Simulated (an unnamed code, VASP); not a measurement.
## Rb3AlF6 (Fm-3m): VASP beside the unnamed code

Wanted: the spread between two codes on one cell, functional and k mesh. The cell is taken from a series of runs on this material, whose earlier steps may have relaxed, scaled, displaced or heated it; both programs get it as it stands.

Program: the unnamed code. Level of theory: plane waves, with VASP 6.6.1 beside it; PBEsol. Results are calculated unless marked as measured.

## (1) Set-up

The structure is cubic, space group Fm-3m (No. 225). The conventional cell has a = 8.845 Å, b = 8.845 Å, c = 8.845 Å, α = 90.00°, β = 90.00°, γ = 90.00°. Rb has 12 F at 3.15 Å nearest. Rb has 6 F at 2.61 Å nearest. Al has 6 F at 1.81 Å nearest. Nearest to F lie 1 Al at 1.81 Å and 5 Rb at 2.61 to 3.15 Å. Farther neighbours and most contacts between anions are not listed.

## (2) the unnamed code: relaxation of cell and atoms, PBEsol

The unnamed code runs on its PAW soft_1 files.

The relaxed volume is the usual yardstick between codes: in a stiff, nearly cubic crystal its relative difference is about their pressure difference at one cell divided by the bulk modulus.

input.yaml

```yaml
crystal:
  lattice:
    - [0.0, 4.4223094, 4.4223094]
    - [4.4223094, 0.0, 4.4223094]
    - [4.4223094, 4.4223094, 0.0]
  atoms:
    - { symbol: Rb, position: [0.75, 0.75, 0.75] }
    - { symbol: Rb, position: [0.25, 0.25, 0.25] }
    - { symbol: Rb, position: [0.5, 0.5, 0.5] }
    - { symbol: Al, position: [0.0, 0.0, 0.0] }
    - { symbol: F, position: [0.79516394, 0.20483606, 0.20483606] }
    - { symbol: F, position: [0.20483606, 0.20483606, 0.79516394] }
    - { symbol: F, position: [0.20483606, 0.79516394, 0.79516394] }
    - { symbol: F, position: [0.20483606, 0.79516394, 0.20483606] }
    - { symbol: F, position: [0.79516394, 0.20483606, 0.79516394] }
    - { symbol: F, position: [0.79516394, 0.79516394, 0.20483606] }
basis:
  ecutwfc: 420
  xc_grid: 2
hamiltonian:
  xc: pbesol
  pseudopotentials: { kind: paw, paw: { folder: soft_1 }, xc_functional: pbe }
kpoints:
  mp_grid: { grid: [5, 5, 5] }
scf:
  occupations: { method: fermi_dirac, width: 0.01 }
  max_iter: 150
output:
  forces: true
  stress: true
relax:
  f_tol: 0.01
  max_steps: 60
  cell: {}
checkpoint:
  write: "../pbesol.run"
  compress: false
  write_wavefunctions: false
  write_every: 100000
```

The run is started by

```bash
> dft run input.yaml --threads 4 --pin off --max-ram 7536MiB --backend cpu --events-out ev --progress --plain --runs-dir out
```

Numbers of over 12 decimals in the logs are rounded to 6 here.

What it wrote:

```text
Engine: dft, aarch64-unknown-linux-gnu
Pseudopotentials: kind: paw
Pseudopotential: Rb, paw, valence charge 9, recommended cutoff 420 eV (normal), soft_1/Rb.paw
Pseudopotential: Al, paw, valence charge 3, recommended cutoff 420 eV (normal), soft_1/Al.paw
Pseudopotential: F, paw, valence charge 7, recommended cutoff 420 eV (normal), soft_1/F.paw
Functional definition: PBEsol
  exchange = pbesol_x
  correlation = pbesol_c
Crystal: 10 atoms, lattice volume = 172.973 Å³
Basis set: ecut = 420 eV, 3383 PW (Γ), exchange–correlation on 90×90×90 points (8 copies of the dense FFT grid, shifted against one another)
Bands: 46, of which v1, the nominal top of the filled ones, is band 36 counted from 1 (35 counted from 0)
Symmetry: 48 space group operations
Space group: Fm-3m (ITA 225), of the structure as read, at distance tolerance 5.6e-5 Å
k-points: 10 of 125
Non-local potential: Rb, projectors of the file, l = 0: 3, l = 1: 2, l = 2: 2
Non-local potential: Al, projectors of the file, l = 0: 2, l = 1: 2, l = 2: 1
Non-local potential: F, projectors of the file, l = 0: 2, l = 1: 2, l = 2: 1
PAW form: soft (Blöchl's): semilocal exchange-correlation on the pseudo side does not see the compensation charge
PAW frozen core: Rb, regenerated for the run's functional, and the local potential with it (the file was generated under x = pbe(κ = 0.804, μ = 0.219515), c = pbe(β = 0.066725))
PAW frozen core: Al, regenerated for the run's functional, and the local potential with it (the file was generated under x = pbe(κ = 0.804, μ = 0.219515), c = pbe(β = 0.066725))
PAW frozen core: F, regenerated for the run's functional, and the local potential with it (the file was generated under x = pbe(κ = 0.804, μ = 0.219515), c = pbe(β = 0.066725))
PAW one-centre angular grid: Rb, 110 points (default); XC on 64 Gauss nodes
PAW one-centre angular grid: Al, 110 points (default); XC on 64 Gauss nodes
PAW one-centre angular grid: F, 110 points (default); XC on 64 Gauss nodes
Initial density: superposition of atomic densities (chi_scale 0.1, normalization cell, long waves kept (reshape's long-wave potential 0.04 eV rms))
Initial wavefunctions: pseudopotential atomic-orbital guess
Functional: x = pbesol(κ = 0.804, μ = 0.123457), c = pbesol(β = 0.046)
SCF iter   1: F=—  HF=-15002.953115 eV  |F-HF|=—  |Δ(HF+E_count)|=         —  Δρ=1.28e-1  dr2=3.33e1  ethr=3.10e-3  ⟨swp⟩=7.7  Hψ=2234  notcnv=0  defer=4
preconditioner: auto → Resta (q_TF=auto, 2.357 Å⁻¹)  ε∞=3.8  [insulator: Δε(μ)=2.749 eV  Ē_g=13.773 eV  σ=0.010 eV  W_gap=1.00  n_scr=50 (ndim 8)  ℏωp=22.9 eV  f_vac=0.000  D(μ)=0.00/eV (n_scr^D=0)  ε∞_Penn≈3.8]
SCF iter   2: F=—  HF=-14994.547784 eV  |F-HF|=—  |Δ(HF+E_count)|=    8.41e0  Δρ=4.99e-2  dr2=4.39e0  ethr=3.10e-3  ⟨swp⟩=4.0  Hψ=1308  notcnv=0  defer=15
SCF iter   3: F=—  HF=-14993.367471 eV  |F-HF|=—  |Δ(HF+E_count)|=    1.18e0  Δρ=1.62e-2  dr2=1.23e0  ethr=3.10e-3  ⟨swp⟩=3.7  Hψ=915  notcnv=0  defer=15
SCF iter   4: F=—  HF=-14992.962662 eV  |F-HF|=—  |Δ(HF+E_count)|=   4.05e-1  Δρ=5.74e-3  dr2=1.35e-1  ethr=1.71e-3  ⟨swp⟩=3.0  Hψ=1018  notcnv=0  defer=15
SCF iter   5: F=—  HF=-14992.931156 eV  |F-HF|=—  |Δ(HF+E_count)|=   3.15e-2  Δρ=9.63e-4  dr2=2.22e-3  ethr=1.87e-4  ⟨swp⟩=3.4  Hψ=984  notcnv=0  defer=15
SCF iter   6: F=—  HF=-14992.932164 eV  |F-HF|=—  |Δ(HF+E_count)|=   1.01e-3  Δρ=1.59e-4  dr2=5.40e-5  ethr=3.09e-6  ⟨swp⟩=3.0  Hψ=895  notcnv=0  defer=15
SCF iter   7: F=—  HF=-14992.932451 eV  |F-HF|=—  |Δ(HF+E_count)|=   2.87e-4  Δρ=3.57e-5  dr2=3.46e-6  ethr=7.50e-8  ⟨swp⟩=2.0  Hψ=898  notcnv=0  defer=15
SCF iter   8: F=—  HF=-14992.932455 eV  |F-HF|=—  |Δ(HF+E_count)|=   3.49e-6  Δρ=6.52e-6  dr2=1.19e-7  ethr=4.80e-9  ⟨swp⟩=2.0  Hψ=715  notcnv=0  defer=15
SCF iter   9: F=-14992.932455 eV  HF=-14992.932455 eV  |F-HF|=3.78e-10  |Δ(HF+E_count)|=   1.06e-7  Δρ=1.43e-6  dr2=4.17e-9  ethr=1.39e-10  ⟨swp⟩=4.0  Hψ=1572  notcnv=0
SCF 1 converged in 9 iterations: F = -14992.932455 eV  dr2 = 4.17e-9
  greatest PAW one-centre occupation: 0.974 electrons in one spin orbital (limit 2), on the Rb atom at site 2 (counted from 0), in its partial waves of l = 0
relax step   1: F+E_penalty+E_count = -14992.93245488 eV  Δ(F+E_penalty+E_count) = +0.000e0 eV  max|allowed force component| = 1.691e-1 eV/Å  Δτ_max = 0.0000 Å  P = +0.540 GPa  Ω = 172.973 Å³  (9 SCF iters, dr2 threshold 1.00e-7 eV, accepted)
[...]
relax step   2: F+E_penalty+E_count = -14992.93527251 eV  Δ(F+E_penalty+E_count) = -2.818e-3 eV  max|allowed force component| = 9.307e-2 eV/Å  Δτ_max = 0.0035 Å  P = +0.367 GPa  Ω = 173.048 Å³  energy of the carried Pulay correction = -1.162e-4 eV  (4 SCF iters, dr2 threshold 1.00e-6 eV, accepted)
[...]
relax step   3: F+E_penalty+E_count = -14992.93558896 eV  Δ(F+E_penalty+E_count) = -3.164e-4 eV  max|allowed force component| = 2.599e-3 eV/Å  Δτ_max = 0.0026 Å  P = -0.030 GPa  Ω = 173.903 Å³  energy of the carried Pulay correction = -1.439e-3 eV  (4 SCF iters, dr2 threshold 5.41e-7 eV, accepted)
[...]
relax step   4: F+E_penalty+E_count = -14992.93682614 eV  Δ(F+E_penalty+E_count) = -1.237e-3 eV  max|allowed force component| = 2.864e-3 eV/Å  Δτ_max = 0.0000 Å  P = -0.009 GPa  Ω = 173.903 Å³  stress off target by 8.95e-3 GPa  SCF on the basis re-selected at this cell (its energy is not comparable with the rows above)  (5 SCF iters)
basis re-selected at this cell: Δ(F+E_penalty+E_count) = -1.237e-3 eV, ΔP = +0.021 GPa vs the last step (what re-selecting the basis moved, of the pressure what is left beyond the Pulay correction that the steps carried, after the strain that the cell walked since its last selection, with what the two solves' SCF thresholds leave and, on support functions, any second-order correction that the steps lacked; it is no m [...]
SCF converged after 5 iterations
Free energy (F): -14992.936826 eV
Harris-Foulkes:  -14992.936826 eV  (|F-HF|=4.00e-11)
Internal energy: -14992.936826 eV  (E = F + TS)
E sigma→0 (E₀):  -14992.936826 eV
Fermi energy:    5.022055 eV
--- Per-component energies (eV) ---
  E_band       = -410.846274
  E_kinetic    = 1761.254121
  E_local      = -5419.391978  (includes V_loc(G=0)·N_el)
  E_nonlocal   = 1100.849872
  E_hartree    = 1859.981193
  E_xc         = -866.629343
  E_vxc        = -1010.026867  (∫ρ·V_xc dr)
  E_paw        = -9365.968829  (= ΣΔE_a)
  E_vpaw       = -563.497999  (= ΣTr[D̂ρ^β])
  E_aug_tail   = 0.004160  (compensation charges beyond the density's cutoff)
  E_ewald      = -4063.680831
  E_core_change = 0.644809  (= ΣΔE_core)
  E_smearing   = -0.000000  (= −TS)
  E_closure    = 0.000000  (closes the sum)
  Σ components = -14992.936826   (vs F -14992.936826, Δ=0.00e0)
--- Forces (eV/Å), atoms counted from 1 ---
  atom   1  Rb     0.00000000    -0.00000000    -0.00000000
  atom   2  Rb    -0.00000000     0.00000000     0.00000000
  atom   3  Rb     0.00000000    -0.00000000    -0.00000000
  atom   4  Al    -0.00000000     0.00000000     0.00000000
  atom   5  F      0.00286405     0.00000000     0.00000000
  atom   6  F     -0.00000000     0.00000000     0.00286405
  atom   7  F     -0.00286405    -0.00000000    -0.00000000
  atom   8  F     -0.00000000     0.00286405    -0.00000000
  atom   9  F      0.00000000    -0.00286405     0.00000000
  atom  10  F      0.00000000     0.00000000    -0.00286405
  max |Σ_I F_I| component: 3.90e-18 eV/Å
--- Stress (GPa, compression-positive) ---
       -0.008954      -0.000000      -0.000000
       -0.000000      -0.008954      -0.000000
       -0.000000      -0.000000      -0.008954
  P = ⅓ Tr σ = -0.0090 GPa (-0.090 kbar)
--- Relaxed structure (3 steps of the walk, 3 accepted, 1 SCFs on fresh bases) ---
  F+E_penalty+E_count = -14992.93682614 eV   max|allowed force component| = 2.864e-3 eV/Å   (the final SCF, on the basis selected at the relaxed cell)
  cell:  # Å, volume = 173.9029 Å³
    - [0, 4.430223, 4.430223]
    - [4.430223, 0, 4.430223]
    - [4.430223, 4.430223, 0]
  atoms:
    - { symbol: Rb, position: [0.75, 0.75, 0.75] }
    - { symbol: Rb, position: [0.25, 0.25, 0.25] }
    - { symbol: Rb, position: [0.5, 0.5, 0.5] }
    - { symbol: Al, position: [0, 0, 0] }
    - { symbol: F, position: [0.794479, 0.205521, 0.205521] }
    - { symbol: F, position: [0.205521, 0.205521, 0.794479] }
    - { symbol: F, position: [0.205521, 0.794479, 0.794479] }
    - { symbol: F, position: [0.205521, 0.794479, 0.205521] }
    - { symbol: F, position: [0.794479, 0.205521, 0.794479] }
    - { symbol: F, position: [0.794479, 0.794479, 0.205521] }
```

Elapsed: 4.8 s, on 4 threads of Arm Neoverse V2, shared host; peak memory 0.53 GiB.

In the SCF lines HF is the Harris–Foulkes energy and dr2 the Hartree energy of the density residual, in eV; the loop may stop once dr2 is under the threshold and the program's other checks hold. Hψ counts applications of the Hamiltonian.

[end of part 1 of 2]

[Lines on the potential files, build, host, timing and source positions are cut from VASP's logs without a mark.]

[Logs are printed without paths, hosts, clocks, repeated set-up lines and the standing remarks that a program may print on its own settings, such as how far it seeks lower states.]

[Hosts, paths, dates, database ids (printed as entryN), source tags and the programs' standing remarks are cut or masked in the printed files.]

[VASP runs that did not converge can be left out without a line of their own.]
